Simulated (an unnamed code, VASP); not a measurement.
# Cross-check of Te2Au between VASP and the unnamed code

One calculation is typed for both programs; each brings its own data sets and cutoff. How far apart do they land? The cell comes out of the VASP series on this material, whose earlier steps may have relaxed, scaled or displaced it; both programs get it as it stands.

Method: plane waves, with VASP 6.6.1 beside it; relaxation of cell and atoms at PBEsol, in the unnamed code.

## Step 1: Starting point

Symmetry: C2/m, No. 12, monoclinic system. Conventional cell: a = 7.188 Å, b = 4.151 Å, c = 5.093 Å, α = 90.00°, β = 90.01°, γ = 90.00°. Nearest to Au lie 6 Te at 2.79 to 2.82 Å. Nearest to Te lie 3 Au at 2.79 to 2.82 Å. Farther neighbours and most contacts between anions are not listed.

## Step 2: VASP: relaxation of cell and atoms, PBEsol

The relaxed volume is the usual yardstick between codes: its relative difference is about their pressure difference at one cell divided by the bulk modulus.

Lines of VASP's logs that name or quote its potential files are left out.

INCAR

```
SYSTEM = Te2Au
PREC = Accurate
ENCUT = 520
EDIFF = 1E-07
NELM = 100
ISMEAR = 1
SIGMA = 0.15
LREAL = .FALSE.
ALGO = Normal
GGA = PS
NBANDS = 17
LASPH = .TRUE.
LORBIT = 11
LWAVE = .FALSE.
LCHARG = .FALSE.
KPAR = 4
IBRION = 2
NSW = 50
ISIF = 3
EDIFFG = -0.005
```

POSCAR

```
Te2Au
1.0
    3.5940458712     -2.0756102918      0.0014486579
    3.5940458712      2.0756102918      0.0014486579
   -0.0009558021      0.0000000000      5.0927640787
Au Te
1 2
Direct
    0.0000000000      0.0000000000      0.0000000000
    0.3301126154      0.3301126154      0.7109408252
    0.6698873846      0.6698873846      0.2890591748
```

KPOINTS

```
Automatic mesh
0
Gamma
12 12 10
0 0 0
```

Potentials, in the order of the species: Au and Te (PBE family, release 64).

Run with:

```console
> mpirun -np 4 vasp_std
```

Numbers of over 12 decimals in the logs are rounded to 6 here.

What it wrote:

```text
[banner, memory and clock lines left out]
running    4 mpi-ranks, on    1 nodes
 distrk:  each k-point on    1 cores,    4 groups
 distr:  one band on    1 cores,    1 groups

 POSCAR found type information on POSCAR AuTe
 POSCAR found :  2 types and       3 ions
|                                                                             |
|               ----> ADVICE to this user running VASP <----                  |
|                                                                             |
|     You enforced a specific xc type in the INCAR file but a different       |
|     [... a line on the potential file left out ...]
|     I HOPE YOU KNOW WHAT YOU ARE DOING!                                     |
|                                                                             |

 LDA part: xc-table for (Slater+PW92), standard interpolation
 POSCAR, INCAR and KPOINTS ok, starting setup
 FFT: planning ... GRIDC
 FFT: planning ... GRID_SOFT
 FFT: planning ... GRID
 WAVECAR not read
 entering main loop
       N       E                     dE             d eps       ncg     rms          rms(c)
DAV:   1     0.110537946067E+03    0.11054E+03   -0.96482E+03 13596   0.113E+03
DAV:   2    -0.749187503700E+01   -0.11803E+03   -0.11522E+03 16920   0.209E+02
DAV:   3    -0.119228967160E+02   -0.44310E+01   -0.43860E+01 15833   0.411E+01
DAV:   4    -0.119796688395E+02   -0.56772E-01   -0.56742E-01 18022   0.501E+00
DAV:   5    -0.119807271789E+02   -0.10583E-02   -0.10583E-02 16723   0.588E-01    0.143E+01
DAV:   6    -0.113617533098E+02    0.61897E+00   -0.44593E+00 13958   0.204E+01    0.105E+01
DAV:   7    -0.112947645715E+02    0.66989E-01   -0.39482E-01 13914   0.657E+00    0.459E+00
DAV:   8    -0.112870972985E+02    0.76673E-02   -0.41894E-02 14734   0.122E+00    0.114E+00
DAV:   9    -0.112845913698E+02    0.25059E-02   -0.88475E-03 15004   0.961E-01    0.405E-01
DAV:  10    -0.112845537653E+02    0.37605E-04   -0.77946E-04 16011   0.180E-01    0.978E-02
DAV:  11    -0.112845353178E+02    0.18447E-04   -0.76200E-05 16349   0.729E-02    0.399E-02
DAV:  12    -0.112845333785E+02    0.19393E-05   -0.19521E-05 16109   0.385E-02    0.231E-02
DAV:  13    -0.112845329597E+02    0.41877E-06   -0.11332E-06 14987   0.842E-03    0.107E-02
DAV:  14    -0.112845328731E+02    0.86629E-07   -0.35327E-07 12451   0.495E-03
   1 F= -.11284533E+02 E0= -.11284221E+02  d E =-.112845E+02
 curvature:   0.00 expect dE= 0.000E+00 dE for cont linesearch  0.000E+00
 trial: gam= 0.00000 g(F)=  0.176E-05 g(S)=  0.737E-05 ort = 0.000E+00 (trialstep = 0.100E+01)
 search vector abs. value=  0.914E-05
 reached required accuracy - stopping structural energy minimisation
```

Hardware: 4 MPI ranks of Intel Xeon 6975P-C (Granite Rapids), shared host.

OUTCAR, selected parts (step 2):

```text
ion  position               nearest neighbor table
   1  0.000  0.000  0.000-   2 2.79   3 2.79   3 2.82   3 2.82   2 2.82   2 2.82
   2  0.330  0.330  0.711-   1 2.79   1 2.82   1 2.82   3 3.20   3 3.20   3 3.25
   3  0.670  0.670  0.289-   1 2.79   1 2.82   1 2.82   2 3.20   2 3.20   2 3.25

  LATTYP: Found a base centered monoclinic cell.
 ALAT       =     7.1880923263
 B/A-ratio  =     0.5775135314
 C/A-ratio  =     0.7085001051
 COS(beta)  =    -0.0002153931

 Subroutine GETGRP returns: Found  4 space group operations
 (whereof  4 operations were pure point group operations)

The static configuration has the point symmetry C_2h.

 Found    398 irreducible k-points:

   k-points           NKPTS =    398   k-points in BZ     NKDIM =    398   number of bands    NBANDS=     17

   dimension x,y,z NGX =    32 NGY =   32 NGZ =   40
   dimension x,y,z NGXF=    64 NGYF=   64 NGZF=   80

   ENCUT  =  520.0 eV  38.22 Ry    6.18 a.u.   7.72  7.72  9.47*2*pi/ulx,y,z

   NELECT =      23.0000    total number of electrons

 k-points in reciprocal lattice and weights: Automatic mesh
   0.00000000  0.00000000  0.00000000       0.001
   0.08333333  0.00000000  0.00000000       0.003
   0.16666667  0.00000000  0.00000000       0.003
   0.25000000 -0.00000000  0.00000000       0.003
   0.33333333 -0.00000000  0.00000000       0.003
   0.41666667  0.00000000 -0.00000000       0.003
   0.50000000 -0.00000000  0.00000000       0.001
   0.08333333  0.08333333  0.00000000       0.001
   0.16666667  0.08333333  0.00000000       0.003
[...]
-0.41666667  0.41666667  0.50000000       0.001
   0.50000000  0.50000000  0.50000000       0.001

 average (electrostatic) potential at core
       1 -66.1276       2 -86.8805       3 -86.8805

 E-fermi :   7.9127

 k-point     1 :       0.0000    0.0000    0.0000
  band No.  band energies     occupation
    ...
      8       4.1981      2.00000
      9       7.4086      2.00002
     10       7.5117      2.00103
     11       7.5978      2.01143
     12       7.6726      2.04604
     13       8.9818     -0.00000
     14      10.9027     -0.00000
     15      11.0697      0.00000
     16      13.6649      0.00000
     17      13.8694      0.00000

 k-point     2 :       0.0833    0.0000    0.0000
  band No.  band energies     occupation
    ...
      7       3.2575      2.00000
      8       4.1619      2.00000
      9       6.4979      2.00000
     10       6.8530      2.00000
     11       7.5838      2.00817
     12       8.2401     -0.00849
     13       9.4613     -0.00000
     14      11.1726      0.00000
     15      11.3809      0.00000
     16      13.3903      0.00000
    ...

 k-point     3 :       0.1667    0.0000    0.0000
  band No.  band energies     occupation
    ...
      7       3.2340      2.00000
      8       4.0194      2.00000
      9       5.4163      2.00000
     10       6.1808      2.00000
     11       6.9996      2.00000
     12       8.8394     -0.00000
     13       9.7131     -0.00000
     14      11.6485      0.00000
     15      11.9118      0.00000
     16      13.4471      0.00000
    ...

  Total        0.0091171     -0.0009269     -0.0024653      0.0000000      0.0000000     -0.0135737
  in kB        0.1922439     -0.0195446     -0.0519842      0.0000000      0.0000000     -0.2862183
  external PRESSURE =       0.0402384 kB  Pullay stress =       0.0000000 kB

  energy-cutoff  :      520.00
  volume of cell :       75.98
      direct lattice vectors                 reciprocal lattice vectors
     3.594045871 -2.075610292  0.001448658     0.139118971 -0.240893005  0.000026110
     3.594045871  2.075610292  0.001448658     0.139118971  0.240893005  0.000026110
    -0.000955802  0.000000000  5.092764079    -0.000079146  0.000000000  0.196357009

 POSITION                                       TOTAL-FORCE (eV/Angst)
 -----------------------------------------------------------------------------------
      0.00000      0.00000      0.00000        -0.000000      0.000000      0.000000
      2.37220      0.00000      3.62161         0.004000      0.000000      0.001502
      4.81494      0.00000      1.47405        -0.004000      0.000000     -0.001502
 -----------------------------------------------------------------------------------
    total drift:                                0.000000      0.000000     -0.000000

  FREE ENERGIE OF THE ION-ELECTRON SYSTEM (eV)
  ---------------------------------------------------
  free  energy   TOTEN  =       -11.2845328731 eV

  energy  without entropy=      -11.2835960564  energy(sigma->0) =      -11.28422060

 reached required accuracy - stopping structural energy minimisation

 total charge
# of ion       s       p       d       tot
------------------------------------------
    1        0.614   0.409   8.672   9.694
    2        1.418   1.809   0.062   3.289
    3        1.418   1.809   0.062   3.289
--------------------------------------------------
tot          3.451   4.026   8.795  16.271

[... 3 further parts left out ...]
```

CONTCAR:

```
Te2Au
   1.00000000000000
     3.5940458712000001   -2.0756102917999999    0.0014486579000000
     3.5940458712000001    2.0756102917999999    0.0014486579000000
    -0.0009558021000000    0.0000000000000000    5.0927640787000001
  Au              Te
     1     2
Direct
     0.0000000000000000    0.0000000000000000    0.0000000000000000
     0.3301126153999974    0.3301126153999974    0.7109408251999980
     0.6698873846000026    0.6698873846000026    0.2890591748000020
```

This run has no spin polarisation. Its electron count is odd, so without a moment it is a metal by construction. The run keeps the 4 symmetry operations of its start, so it cannot find a distortion of lower symmetry.

## Step 3: unnamed code: relaxation of cell and atoms, PBEsol

The unnamed code runs on its default PAW (the set named soft_2) files.

The same cell, functional, mesh and smearing now go to the unnamed code, which takes its cutoff from its data sets.

input.yaml

```yaml
crystal:
  lattice:
    - [3.5940458712, -2.0756102918, 0.0014486579]
    - [3.5940458712, 2.0756102918, 0.0014486579]
    - [-0.0009558021, 0.0, 5.0927640787]
  atoms:
    - { symbol: Au, position: [0.0, 0.0, 0.0] }
    - { symbol: Te, position: [0.3301126154, 0.3301126154, 0.7109408252] }
    - { symbol: Te, position: [0.6698873846, 0.6698873846, 0.2890591748] }
hamiltonian:
  xc: pbesol
  pseudopotentials: { kind: paw }
kpoints:
  mp_grid: { grid: [12, 12, 10] }
scf:
  occupations: { method: methfessel_paxton, width: 0.15 }
relax:
  f_tol: 0.01
  max_steps: 60
  cell: { stress_tol: 0.05 }
output:
  forces: true
  stress: true
  write_density: true
  write_potential: true
  elf: true
  volumetric_format: npy
```

Run with:

```console
> dft run input.yaml --threads 4 --pin off --max-ram 9216MiB --backend cpu --events-out ev --progress --plain --runs-dir out
```

What it wrote:

```text
Engine: dft, x86_64-unknown-linux-gnu
Pseudopotentials: kind: paw
Pseudopotential: Au, paw, valence charge 19, recommended cutoff 420 eV (normal), Au.paw
Pseudopotential: Te, paw, valence charge 16, recommended cutoff 420 eV (normal), Te.paw
Functional definition: PBEsol
  exchange = pbesol_x
  correlation = pbesol_c
Crystal: 3 atoms, lattice volume = 75.982 Å³
Basis set: ecut = 420 eV, 1475 PW (Γ), exchange–correlation on 60×60×72 points (8 copies of the dense FFT grid, shifted against one another)
Bands: 31, of which v1, the nominal top of the filled ones, is band 26 counted from 1 (25 counted from 0)
Symmetry: 4 space group operations
Space group: C2/m (ITA 12), of the structure as read, at distance tolerance 4.2e-5 Å
k-points: 398 of 1440
Non-local potential: Au, projectors of the file, l = 0: 3, l = 1: 2, l = 2: 2, l = 3: 1
Non-local potential: Te, projectors of the file, l = 0: 2, l = 1: 2, l = 2: 2, l = 3: 2
PAW form: soft (Blöchl's): semilocal exchange-correlation on the pseudo side does not see the compensation charge
PAW frozen core: Au, regenerated for the run's functional, and the local potential with it (the file was generated under x = pbe(κ = 0.804, μ = 0.219515), c = pbe(β = 0.066725))
PAW frozen core: Te, regenerated for the run's functional, and the local potential with it (the file was generated under x = pbe(κ = 0.804, μ = 0.219515), c = pbe(β = 0.066725))
PAW one-centre angular grid: Au, 590 points (default); XC on 64 Gauss nodes
PAW one-centre angular grid: Te, 590 points (default); XC on 64 Gauss nodes
Initial density: superposition of atomic densities (neutral atoms: chi_scale 0, normalization atom), corrected by the library's trained network
Initial wavefunctions: pseudopotential atomic-orbital guess
Functional: x = pbesol(κ = 0.804, μ = 0.123457), c = pbesol(β = 0.046)
SCF iter   1: F=—  HF=-26810.421114 eV  |F-HF|=—  |Δ(HF+E_count)|=         —  Δρ=3.47e-3  dr2=8.96e-3  ethr=1.77e-3  ⟨swp⟩=6.3  Hψ=52051  notcnv=0
preconditioner: auto → LDOS  [metal: Δε(μ)=0.006 eV  Ē_g=9.514 eV  σ=0.150 eV  W_gap=0.03  n_scr=22 (ndim 8)  ℏωp=20.4 eV  f_vac=0.011  D(μ)=1.63/eV (n_scr^D=8)  β→1.0]
SCF iter   2: F=—  HF=-26810.419563 eV  |F-HF|=—  |Δ(HF+E_count)|=   1.55e-3  S|Δr|=    0.00e0  Δρ=2.16e-3  dr2=3.39e-3  ethr=1.76e-5  ⟨swp⟩=2.0  Hψ=25304  notcnv=0
preconditioner: auto → Kerker (q_TF=auto, 2.553 Å⁻¹)  [metal: Δε(μ)=0.006 eV  Ē_g=9.535 eV  σ=0.150 eV  W_gap=0.03  n_scr=22 (ndim 8)  ℏωp=20.4 eV  f_vac=0.007  D(μ)=1.64/eV (n_scr^D=8)  β→0.5]
SCF iter   3: F=—  HF=-26810.418027 eV  |F-HF|=—  |Δ(HF+E_count)|=   1.54e-3  S|Δr|=    0.00e0  Δρ=4.93e-4  dr2=1.89e-4  ethr=6.65e-6  ⟨swp⟩=2.1  Hψ=20626  notcnv=0
SCF iter   4: F=—  HF=-26810.418063 eV  |F-HF|=—  |Δ(HF+E_count)|=   3.56e-5  S|Δr|=    0.00e0  Δρ=1.26e-4  dr2=1.92e-5  ethr=3.71e-7  ⟨swp⟩=2.0  Hψ=20424  notcnv=0
SCF iter   5: F=—  HF=-26810.418063 eV  |F-HF|=—  |Δ(HF+E_count)|=   3.85e-7  S|Δr|=    0.00e0  Δρ=4.11e-5  dr2=2.48e-6  ethr=3.76e-8  ⟨swp⟩=2.0  Hψ=15873  notcnv=0
SCF iter   6: F=—  HF=-26810.418064 eV  |F-HF|=—  |Δ(HF+E_count)|=   1.52e-7  S|Δr|=    0.00e0  Δρ=1.50e-5  dr2=2.51e-7  ethr=4.86e-9  ⟨swp⟩=2.5  Hψ=18383  notcnv=0
SCF iter   7: F=-26810.418064 eV  HF=-26810.418064 eV  |F-HF|=2.06e-8  |Δ(HF+E_count)|=   1.00e-8  S|Δr|=    0.00e0  Δρ=6.02e-6  dr2=4.99e-8  ethr=1.96e-10  ⟨swp⟩=9.1  Hψ=77433  notcnv=0
SCF 1 converged in 7 iterations: F = -26810.418064 eV  dr2 = 4.99e-8
  greatest PAW one-centre occupation: 1.001 electrons in one spin orbital (limit 2), on the Au atom at site 0 (counted from 0), in its partial waves of l = 0
relax step   1: F+E_penalty+E_count = -26810.41806351 eV  Δ(F+E_penalty+E_count) = +0.000e0 eV  max|allowed force component| = 3.594e-3 eV/Å  Δτ_max = 0.0000 Å  P = +0.098 GPa  Ω = 75.982 Å³  (7 SCF iters, dr2 threshold 1.00e-7 eV, accepted)
[...]
relax step   2: F+E_penalty+E_count = -26810.41799746 eV  Δ(F+E_penalty+E_count) = +6.605e-5 eV  max|allowed force component| = 2.091e-3 eV/Å  Δτ_max = 0.0014 Å  P = -0.125 GPa  Ω = 76.194 Å³  energy of the carried Pulay correction = -5.205e-5 eV  (5 SCF iters, dr2 threshold 4.10e-8 eV, rejected (line search))
[...]
relax step   3: F+E_penalty+E_count = -26810.41807708 eV  Δ(F+E_penalty+E_count) = -1.358e-5 eV  max|allowed force component| = 2.587e-3 eV/Å  Δτ_max = 0.0006 Å  P = +0.003 GPa  Ω = 76.068 Å³  energy of the carried Pulay correction = -2.115e-5 eV  (8 SCF iters, accepted)
[...]
relax step   4: F+E_penalty+E_count = -26810.41809976 eV  Δ(F+E_penalty+E_count) = -2.268e-5 eV  max|allowed force component| = 2.588e-3 eV/Å  Δτ_max = 0.0000 Å  P = +0.003 GPa  Ω = 76.068 Å³  stress off target by 1.88e-2 GPa  SCF on the basis re-selected at this cell (its energy is not comparable with the rows above)  (3 SCF iters)
basis re-selected at this cell: Δ(F+E_penalty+E_count) = -2.268e-5 eV, ΔP = -0.000 GPa vs the last step (what re-selecting the basis moved, of the pressure what is left beyond the Pulay correction that the steps carried, after the strain that the cell walked since its last selection, with what the two solves' SCF thresholds leave and, on support functions, any second-order correction that the steps lacked; it is no m [...]
SCF converged after 3 iterations
Stability not checked: this state was not tested for a lower state beside it, because cold or Methfessel-Paxton smearing, or corrected tetrahedra, fill the levels in a way that the test cannot read (fill_not_monotonic; see scf.lower_state_search)
Free energy (F): -26810.418100 eV
Harris-Foulkes:  -26810.418100 eV  (|F-HF|=1.67e-10)
Internal energy: -26810.417050 eV  (E = F + TS)
E sigma→0 (E₀):  -26810.417837 eV
Entropy (-TS):   -0.001050 eV (-0.350 meV/atom)
Fermi energy:    12.902973 eV
--- Per-component energies (eV) ---
  E_band       = -768.120622
  E_kinetic    = 966.884440
  E_local      = -4525.538213  (includes V_loc(G=0)·N_el)
  E_nonlocal   = -539.813940
  E_hartree    = 2468.889147
  E_xc         = -474.452331
  E_vxc        = -484.436382  (∫ρ·V_xc dr)
  E_paw        = -18734.305623  (= ΣΔE_a)
  E_vpaw       = -1122.995715  (= ΣTr[D̂ρ^β])
  E_aug_tail   = 0.000908  (compensation charges beyond the density's cutoff)
  E_ewald      = -5973.140550
  E_core_change = 1.059109  (= ΣΔE_core)
  E_smearing   = -0.001050  (= −TS)
  E_closure    = -0.000000  (closes the sum)
  Σ components = -26810.418100   (vs F -26810.418100, Δ=0.00e0)
--- Forces (eV/Å), atoms counted from 1 ---
  atom   1  Au     0.00000000     0.00000000     0.00000000
  atom   2  Te     0.00258837     0.00000000     0.00003619
  atom   3  Te    -0.00258837    -0.00000000    -0.00003619
  max |Σ_I F_I| component: 0.00e0 eV/Å
--- Stress (GPa, compression-positive) ---
        0.011679      -0.000000      -0.012365
       -0.000000       0.000979      -0.000000
       -0.012365      -0.000000      -0.002633
  P = ⅓ Tr σ = 0.0033 GPa (0.033 kbar)
--- Band table (eV; the first three rows and the last of 398) ---
  k-point 0: bands = [... 22 lower, 12.3972, 12.5062, 12.5797, 12.6638, 13.9618, 15.8927, 16.0682, 18.6920, ... 1 higher]
  k-point 1: bands = [... 22 lower, 12.1343, 12.1450, 12.9669, 12.9780, 13.7612, 15.6357, 16.5319, 18.5975, ... 1 higher]
  k-point 2: bands = [... 22 lower, 11.8029, 11.8247, 13.1765, 13.4099, 13.4278, 15.6932, 17.0698, 18.3537, ... 1 higher]
  k-point 397: bands = [... 22 lower, 8.7256, 11.2012, 11.9411, 12.1451, 13.2742, 17.0113, 17.6578, 19.5662, ... 1 higher]
--- Relaxed structure (3 steps of the walk, 2 accepted, 1 SCFs on fresh bases) ---
  F+E_penalty+E_count = -26810.41809976 eV   max|allowed force component| = 2.588e-3 eV/Å   (the final SCF, on the basis selected at the relaxed cell)
  cell:  # Å, volume = 76.0684 Å³
    - [3.595556, -2.076797, 0.000865885]
    - [3.595556, 2.076797, 0.000865885]
    - [-0.00178228, -1.5796987886511536e-19, 5.093476]
  atoms:
    - { symbol: Au, position: [0, 0, 0] }
    - { symbol: Te, position: [0.330184, 0.330184, 0.711017] }
    - { symbol: Te, position: [0.669816, 0.669816, 0.288983] }
```

The job ended after 29 s (4 threads of Intel Xeon Platinum 8488C (Sapphire Rapids), shared host; peak memory 0.99 GiB; 1.9 min of CPU time).

## Step 4: Differences

Known differences besides the PAW data sets themselves: both relaxations stop at a tolerance, which leaves soft axes loose, and VASP keeps its plane-wave basis; the data sets hold 51 valence electrons in the unnamed code (default PAW (the set named soft_2) files) and 23 in VASP; the cutoff is 420 eV in the unnamed code and 520 eV in VASP; the unnamed code makes its cores anew for this functional, VASP keeps those of its PBE data sets; the unnamed code adds a Pulay correction to the stress that steers its cell, VASP none. Total energies have different zeros and are not compared.

The two programs side by side:

| quantity | unnamed code | VASP | difference |
| --- | --- | --- | --- |
| volume (Å³) | 76.07 | 75.98 | +0.11 % |
| edge a after relaxation, in the typed setting (Å) | 4.152 | 4.150 | +0.05 % |
| edge c after relaxation, in the typed setting (Å) | 5.093 | 5.093 | +0.01 % |

The walks stopped with 0.00 GPa left in the unnamed code and 0.00 GPa in VASP; each walk ends within a tolerance, so the volume difference is uncertain by about these residues over the bulk modulus, most in soft cells.

## Step 5: Outcome

```json
{"difference in volume (relaxation of cell and atoms, PBEsol)": "0.11 %"}
```

**Reading.** The difference in volume is 0.11 % (relaxation of cell and atoms, PBEsol), within the 1.2 % picked in this series as the mark of a large difference, as far as the stopping tolerances let one tell. Differences of this kind measure data sets and numerical settings, not the functional's error against experiment.

[Lines on the potential files, build, host, timing and source positions are cut from VASP's logs without a mark.]

[Logs are printed without paths, hosts, clocks, repeated set-up lines and the standing remarks that a program may print on its own settings, such as how far it seeks lower states.]

[Hosts, paths, dates, database ids (printed as entryN), source tags and the programs' standing remarks are cut or masked in the printed files.]
